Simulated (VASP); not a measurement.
# YCu (Pm-3m) in VASP: a series of runs

YCu is run at these levels: PBEsol; tasks: single point.

Program: VASP 6.6.1. These are calculated values, not measurements. Logs are shortened: lines on timing, memory, paths and dates and some standing lists are left out, and cuts for length are marked.

## (1) The cell of the first run

Symmetry: Pm-3m, No. 221, cubic system. The conventional cell has a = 3.339 Å, b = 3.339 Å, c = 3.339 Å, α = 90.00°, β = 90.00°, γ = 90.00°. Within 3.8 Å of Y (site symmetry m-3m) lie 8 Cu at 2.89 Å and 6 Y at 3.34 Å. Within 3.8 Å of Cu (site symmetry m-3m) lie 8 Y at 2.89 Å and 6 Cu at 3.34 Å.

## (2) Single point, PBEsol

The input, INCAR:

```
SYSTEM = YCu
PREC = Accurate
ENCUT = 520
EDIFF = 1E-6
ISMEAR = -1
SIGMA = 0.1
LREAL = .False.
LASPH = .True.
NELM = 80
ALGO = Normal
ISIF = 2
LWAVE = .False.
LCHARG = .False.
GGA = PS
NBANDS = 18
```

The input, KPOINTS:

```
Automatic mesh
0
Gamma
  14 14 14
  0 0 0
```

The input, POSCAR:

```
YCu
1.0
    3.3387024119      0.0000000000      0.0000000000
    0.0000000000      3.3387024119      0.0000000000
    0.0000000000      0.0000000000      3.3387024119
Y Cu
1 1
Direct
    0.0000000000      0.0000000000      0.0000000000
    0.5000000000      0.5000000000      0.5000000000
```

Potentials or basis: VASP PAW PBE potentials, release 64 (Y_sv, Cu).

Run with:

```
$ cat potpaw_PBE.64/Y_sv/POTCAR potpaw_PBE.64/Cu/POTCAR > POTCAR
$ mpirun -np 1 vasp_std > vasp.out
```

OUTCAR:

```text
SYSTEM = YCu
   PREC = Accurate
   ENCUT = 520
   EDIFF = 1E-6
   ISMEAR = -1
   LREAL = .False.
   LASPH = .True.
   NELM = 80
   ISIF = 2
   GGA = PS

 ion  position               nearest neighbor table
   1  0.000  0.000  0.000-   2 2.89   2 2.89   2 2.89   2 2.89   2 2.89   2 2.89   2 2.89   2 2.89

   2  0.500  0.500  0.500-   1 2.89   1 2.89   1 2.89   1 2.89   1 2.89   1 2.89   1 2.89   1 2.89

  LATTYP: Found a simple cubic cell.
 ALAT       =     3.3387024119

  Lattice vectors:

 A1 = (   3.3387024119,   0.0000000000,   0.0000000000)
 A2 = (   0.0000000000,   3.3387024119,   0.0000000000)
 A3 = (   0.0000000000,   0.0000000000,   3.3387024119)

Analysis of symmetry for initial positions (statically):
=====================================================================
 Subroutine PRICEL returns:
 Original cell was already a primitive cell.

 Routine SETGRP: Setting up the symmetry group for a
 simple cubic supercell.

 Subroutine GETGRP returns: Found 48 space group operations
 (whereof 48 operations were pure point group operations)
 out of a pool of 48 trial point group operations.

The static configuration has the point symmetry O_h .

Analysis of symmetry for dynamics (positions and initial velocities):
=====================================================================
 Subroutine PRICEL returns:
 Original cell was already a primitive cell.

 Routine SETGRP: Setting up the symmetry group for a
 simple cubic supercell.

 Subroutine GETGRP returns: Found 48 space group operations
 (whereof 48 operations were pure point group operations)
 out of a pool of 48 trial point group operations.

The dynamic configuration has the point symmetry O_h .

 Subroutine INISYM returns: Found 48 space group operations
 (whereof 48 operations are pure point group operations),
 and found     1 'primitive' translations

----------------------------------------------------------------------------------------

                                     Primitive cell

  volume of cell :      37.2163

  direct lattice vectors                    reciprocal lattice vectors
     3.338702412  0.000000000  0.000000000     0.299517560  0.000000000  0.000000000
     0.000000000  3.338702412  0.000000000     0.000000000  0.299517560  0.000000000
     0.000000000  0.000000000  3.338702412     0.000000000  0.000000000  0.299517560

  length of vectors
     3.338702412  3.338702412  3.338702412     0.299517560  0.299517560  0.299517560

  position of ions in fractional coordinates (direct lattice)
     0.000000000  0.000000000  0.000000000
     0.500000000  0.500000000  0.500000000

  ion indices of the primitive-cell ions
   primitive index   ion index
                 1           1
                 2           2

----------------------------------------------------------------------------------------

 KPOINTS: Automatic mesh

Automatic generation of k-mesh.
 Grid dimensions read from file:
 generate k-points for:   14   14   14

 Generating k-lattice:

  Cartesian coordinates                     Fractional coordinates (reciprocal lattice)
     0.021394111  0.000000000  0.000000000     0.071428571  0.000000000  0.000000000
     0.000000000  0.021394111  0.000000000     0.000000000  0.071428571  0.000000000
     0.000000000  0.000000000  0.021394111     0.000000000  0.000000000  0.071428571

  Length of vectors
     0.021394111  0.021394111  0.021394111

  Shift w.r.t. Gamma in fractional coordinates (k-lattice)
     0.000000000  0.000000000  0.000000000

 Subroutine IBZKPT returns following result:
 ===========================================

 Found    120 irreducible k-points:

 Following reciprocal coordinates:
            Coordinates               Weight
  0.000000  0.000000  0.000000      1.000000
  0.071429  0.000000  0.000000      6.000000
  0.142857  0.000000  0.000000      6.000000
  0.214286  0.000000  0.000000      6.000000
  0.285714  0.000000  0.000000      6.000000
  0.357143  0.000000  0.000000      6.000000
[... 16 lines left out ...]
  0.285714  0.214286  0.000000     24.000000
  0.357143  0.214286  0.000000     24.000000
 [... further k-points ...]
   k-points           NKPTS =    120   k-points in BZ     NKDIM =    120   number of bands    NBANDS=     18
   number of dos      NEDOS =    301   number of ions     NIONS =      2
   total plane-waves  NPLWV =  21952
   dimension x,y,z NGX =    28 NGY =   28 NGZ =   28
   dimension x,y,z NGXF=    56 NGYF=   56 NGZF=   56
   ions per type =               1   1
   NGX,Y,Z   is equivalent  to a cutoff of  13.94, 13.94, 13.94 a.u.
   NGXF,Y,Z  is equivalent  to a cutoff of  27.88, 27.88, 27.88 a.u.
 SYSTEM =  YCu
   PREC   = accura    normal or accurate (medium, high low for compatibility)
   ISTART =      0    job   : 0-new  1-cont  2-samecut
   ICHARG =      2    charge: 1-file 2-atom 10-const
   ISPIN  =      1    spin polarized calculation?
   LNONCOLLINEAR =      F non collinear calculations
   LSORBIT =      F    spin-orbit coupling
   LASPH  =      T    aspherical Exc in radial PAW
   ENCUT  =  520.0 eV  38.22 Ry    6.18 a.u.   6.21  6.21  6.21*2*pi/ulx,y,z
   NELM   =     80;   NELMIN=  2; NELMDL= -5     # of ELM steps
   EDIFF  = 0.1E-05   stopping-criterion for ELM
   LREAL  =      F    real-space projection
   EDIFFG = 0.1E-04   stopping-criterion for IOM
   NSW    =      0    number of steps for IOM
   IBRION =     -1    ionic relax: 0-MD 1-quasi-New 2-CG
   NFREE  =      0    steps in history (QN), initial steepest desc. (CG)
   ISIF   =      2    stress and relaxation
   ISYM   =      2    0-nonsym 1-usesym 2-fastsym
   POTIM  = 0.5000    time-step for ionic-motion
   TEBEG  =    0.0;   TEEND  =   0.0 temperature during run
   PSTRESS=    0.0 pullay stress
   NELECT =      22.0000    total number of electrons
   NUPDOWN=      -1.0000    fix difference up-down
   EMIN   =  10.00;   EMAX   =-10.00  energy-range for DOS
   EFERMI =   0.00;   METHOD = LEGACY
   ISMEAR =    -1;   SIGMA  =   0.10  broadening in eV -4-tet -1-fermi 0-gaus
   EFERMI_NEDOS =   21; number of points for ismear=-14 and -15
   IALGO  =     38    algorithm
   IMIX   =      4    mixing-type and parameters
     AMIX     =   0.40;   BMIX     =  1.00
     AMIX_MAG =   1.60;   BMIX_MAG =  1.00
  volume/ion in A,a.u.               =      18.61       125.57
  Fermi-wavevector in a.u.,A,eV,Ry     =   1.373951  2.596392 25.684292  1.887742
  Thomas-Fermi vector in A             =   2.499422
   LORBIT       =      0    0 simple, 1 ext, 2 COOP (PROOUT), +10 PAW based schemes
   GGA     = PS    functional components
   LHFCALC =     F    Hartree Fock is set to
   AEXX    =    0.0000 exact exchange contribution
   IVDW    =     0    specifies the selected vdW correction
   LEPSILON=     F    determine dielectric tensor
   LRPA    =     F    only Hartree local field effects (RPA)
 non-spin polarized calculation
  energy-cutoff  :      520.00
  volume of cell :       37.22
 maximum number of plane-waves:      1024
 NGX is ok and might be reduce to    28
   NGX = 13   NGY = 13   NGZ = 13

 number of electron      21.9999991 magnetization

 Free energy of the ion-electron system (eV)
  ---------------------------------------------------
  ext. energy  EPLUGINS =         0.00000000
  ---------------------------------------------------
  free energy    TOTEN  =       -11.53559088 eV

  energy without entropy =      -11.49417550  energy(sigma->0) =      -11.51488319

 E-fermi :   5.4414     XC(G=0): -11.3531

 val. band max:        5.4223621943   @ k =   0.4286   0.2857   0.2143
 cond. band min:       5.4546121536   @ k =   0.5000   0.5000   0.1429
 fundamental gap:      0.0322499592
 Fermi energy:         5.4414170954

 k-point     1 :       0.0000    0.0000    0.0000
  band No.  band energies     occupation
      1     -36.8820      2.00000
      2     -16.6654      2.00000
      3     -16.6654      2.00000
      4     -16.6654      2.00000
      5      -1.4655      2.00000
      6       1.3849      2.00000
[... 10 lines left out ...]
     17      11.9930      0.00000
     18      11.9930      0.00000

 k-point     2 :       0.0714    0.0000    0.0000
  band No.  band energies     occupation
      1     -36.8792      2.00000
      2     -16.7002      2.00000
      3     -16.6626      2.00000
      4     -16.6626      2.00000
      5      -1.3685      2.00000
      6       1.4062      2.00000
[... 10 lines left out ...]
     17      12.5626      0.00000
     18      12.5626      0.00000

 k-point     3 :       0.1429    0.0000    0.0000
  band No.  band energies     occupation
      1     -36.8713      2.00000
      2     -16.7964      2.00000
      3     -16.6548      2.00000
      4     -16.6548      2.00000
      5      -1.0860      2.00000
      6       1.4672      2.00000
[... 10 lines left out ...]
     17      13.5206      0.00000
     18      13.5206      0.00000

 k-point     4 :       0.2143    0.0000    0.0000
  band No.  band energies     occupation
      1     -36.8600      2.00000
      2     -16.9320      2.00000
      3     -16.6435      2.00000
      4     -16.6435      2.00000
      5      -0.6404      2.00000
      6       1.5585      2.00000
[... 375 lines left out ...]
      4     -16.6207      2.00000
      5       0.0421      2.00000
      6       1.6637      2.00000
[... 10 lines left out ...]
     17      13.3477      0.00000
     18      16.0199      0.00000

 k-point    23 :       0.2857    0.2143    0.0000
  band No.  band energies     occupation
      1     -36.8262      2.00000
      2     -17.0436      2.00000
      3     -16.8809      2.00000
      4     -16.6075      2.00000
      5       0.4779      2.00000
      6       1.7045      2.00000
[... 10 lines left out ...]
     17      13.7112      0.00000
     18      16.6516      0.00000

 k-point    24 :       0.3571    0.2143    0.0000
  band No.  band energies     occupation
      1     -36.8151      2.00000
      2     -17.1668      2.00000
      3     -16.8655      2.00000
      4     -16.5957      2.00000
      5       0.9114      2.00000
      6       1.7299      2.00000
[... 10 lines left out ...]
     17      14.2748      0.00000
     18      16.1738      0.00000

 [... further k-points ...]

------------------------ aborting loop because EDIFF is reached ----------------------------------------

  FORCE on cell =-STRESS in cart. coord.  units (eV):
  Direction    XX          YY          ZZ          XY          YZ          ZX
  --------------------------------------------------------------------------------------
  -------------------------------------------------------------------------------------
  Total        1.5991435      1.5991435      1.5991435      0.0000000      0.0000000     -0.0000000
  in kB       68.8438079     68.8438079     68.8438079      0.0000000      0.0000000     -0.0000000
  external PRESSURE =      68.8438079 kB  Pullay stress =       0.0000000 kB

 VOLUME and BASIS-vectors are now :
 -----------------------------------------------------------------------------
  energy-cutoff  :      520.00
  volume of cell :       37.22
      direct lattice vectors                 reciprocal lattice vectors
     3.338702412  0.000000000  0.000000000     0.299517560  0.000000000  0.000000000
     0.000000000  3.338702412  0.000000000     0.000000000  0.299517560  0.000000000
     0.000000000  0.000000000  3.338702412     0.000000000  0.000000000  0.299517560

 POSITION                                       TOTAL-FORCE (eV/Angst)
 -----------------------------------------------------------------------------------
      0.00000      0.00000      0.00000         0.000000      0.000000      0.000000
      1.66935      1.66935      1.66935         0.000000      0.000000      0.000000
 -----------------------------------------------------------------------------------
    total drift:                                0.000000      0.000000      0.000000

  FREE ENERGIE OF THE ION-ELECTRON SYSTEM (eV)
  ---------------------------------------------------
  free  energy   TOTEN  =       -11.5355908825 eV

  energy  without entropy=      -11.4941754979  energy(sigma->0) =      -11.51488319
```

It took 78 s on 1 thread of Intel Xeon Platinum 8259CL at 2.50GHz (Skylake/Cascade Lake), shared host; peak memory 0.24 GiB.

Results:

| Item | Value |
| --- | --- |
| Free energy | -11.5356 eV |
| Pressure | 6.9 GPa |
| Band gap on the k mesh | zero (bands 11 and 12 overlap by 2.82 eV) |

Caveat: the cell stands under pressure; the PAW data sets were made with another functional, which shifts forces and pressure a little.

## (3) Single point, PBEsol

This run uses another cell than the first one, of 19.18 Å³/atom.

The input, INCAR:

```
SYSTEM = YCu
PREC     = Accurate       ! precision mode
ENCUT    = 520            ! plane-wave cutoff, eV
EDIFF    = 1E-6           ! SCF threshold, eV
ISMEAR   = -1             ! smearing method
SIGMA    = 0.1            ! smearing width, eV
LREAL    = .False.        ! projectors in reciprocal space
LASPH    = .True.         ! aspherical terms in the spheres
NELM     = 80             ! most SCF steps
ALGO     = Normal         ! electronic algorithm
ISIF     = 2              ! what is computed and relaxed
LWAVE    = .False.        ! write WAVECAR
LCHARG   = .False.        ! write CHGCAR
GGA      = PS             ! functional
NBANDS   = 18             ! bands
```

The input, KPOINTS:

```
regular mesh
0
Gamma
  14 14 14
  0 0 0
```

The input, POSCAR:

```
YCu
1.0
    3.3723205318      0.0000000000      0.0000000000
    0.0000000000      3.3723205318      0.0000000000
    0.0000000000      0.0000000000      3.3723205318
Y Cu
1 1
Direct
    0.0000000000      0.0000000000      0.0000000000
    0.5000000000      0.5000000000      0.5000000000
```

Potentials or basis: VASP PAW PBE potentials, release 64 (Y_sv, Cu).

Run with:

```
$ cat potpaw_PBE.64/Y_sv/POTCAR potpaw_PBE.64/Cu/POTCAR > POTCAR
$ mpirun -np 1 vasp_std > vasp.out
```

It took 91 s on 1 thread of Intel Xeon Platinum 8259CL at 2.50GHz (Skylake/Cascade Lake), shared host; peak memory 0.24 GiB.

It converged, with:

* Free energy: -11.5747 eV
* Pressure: 3.9 GPa
* Band gap on the k mesh: zero (bands 11 and 12 overlap by 2.66 eV)

Levels at points of the mesh, in eV from the Fermi level:
| k point | band 8 | band 9 | band 10 | band 11 | band 12 | band 13 | band 14 | band 15 |
| --- | --- | --- | --- | --- | --- | --- | --- | --- |
| (0.00, 0.00, 0.00) | -3.08 | -3.08 | -3.08 | 0.45 | 0.45 | 5.15 | 5.15 | 5.15 |
| (0.50, 0.00, 0.00) | -3.13 | -3.13 | -3.00 | -2.11 | 0.26 | 1.82 | 1.82 | 5.12 |
| (0.50, 0.50, 0.00) | -3.40 | -2.76 | -2.18 | 0.76 | 0.76 | 0.97 | 3.63 | 3.63 |
| (0.50, 0.50, 0.50) | -2.75 | -2.75 | -1.90 | -1.90 | -1.90 | 1.80 | 6.75 | 6.75 |

Caveat: the cell stands under pressure; the PAW data sets were made with another functional, which shifts forces and pressure a little.

The gap in the log of VASP goes by the Fermi energy; the results here count the filled bands.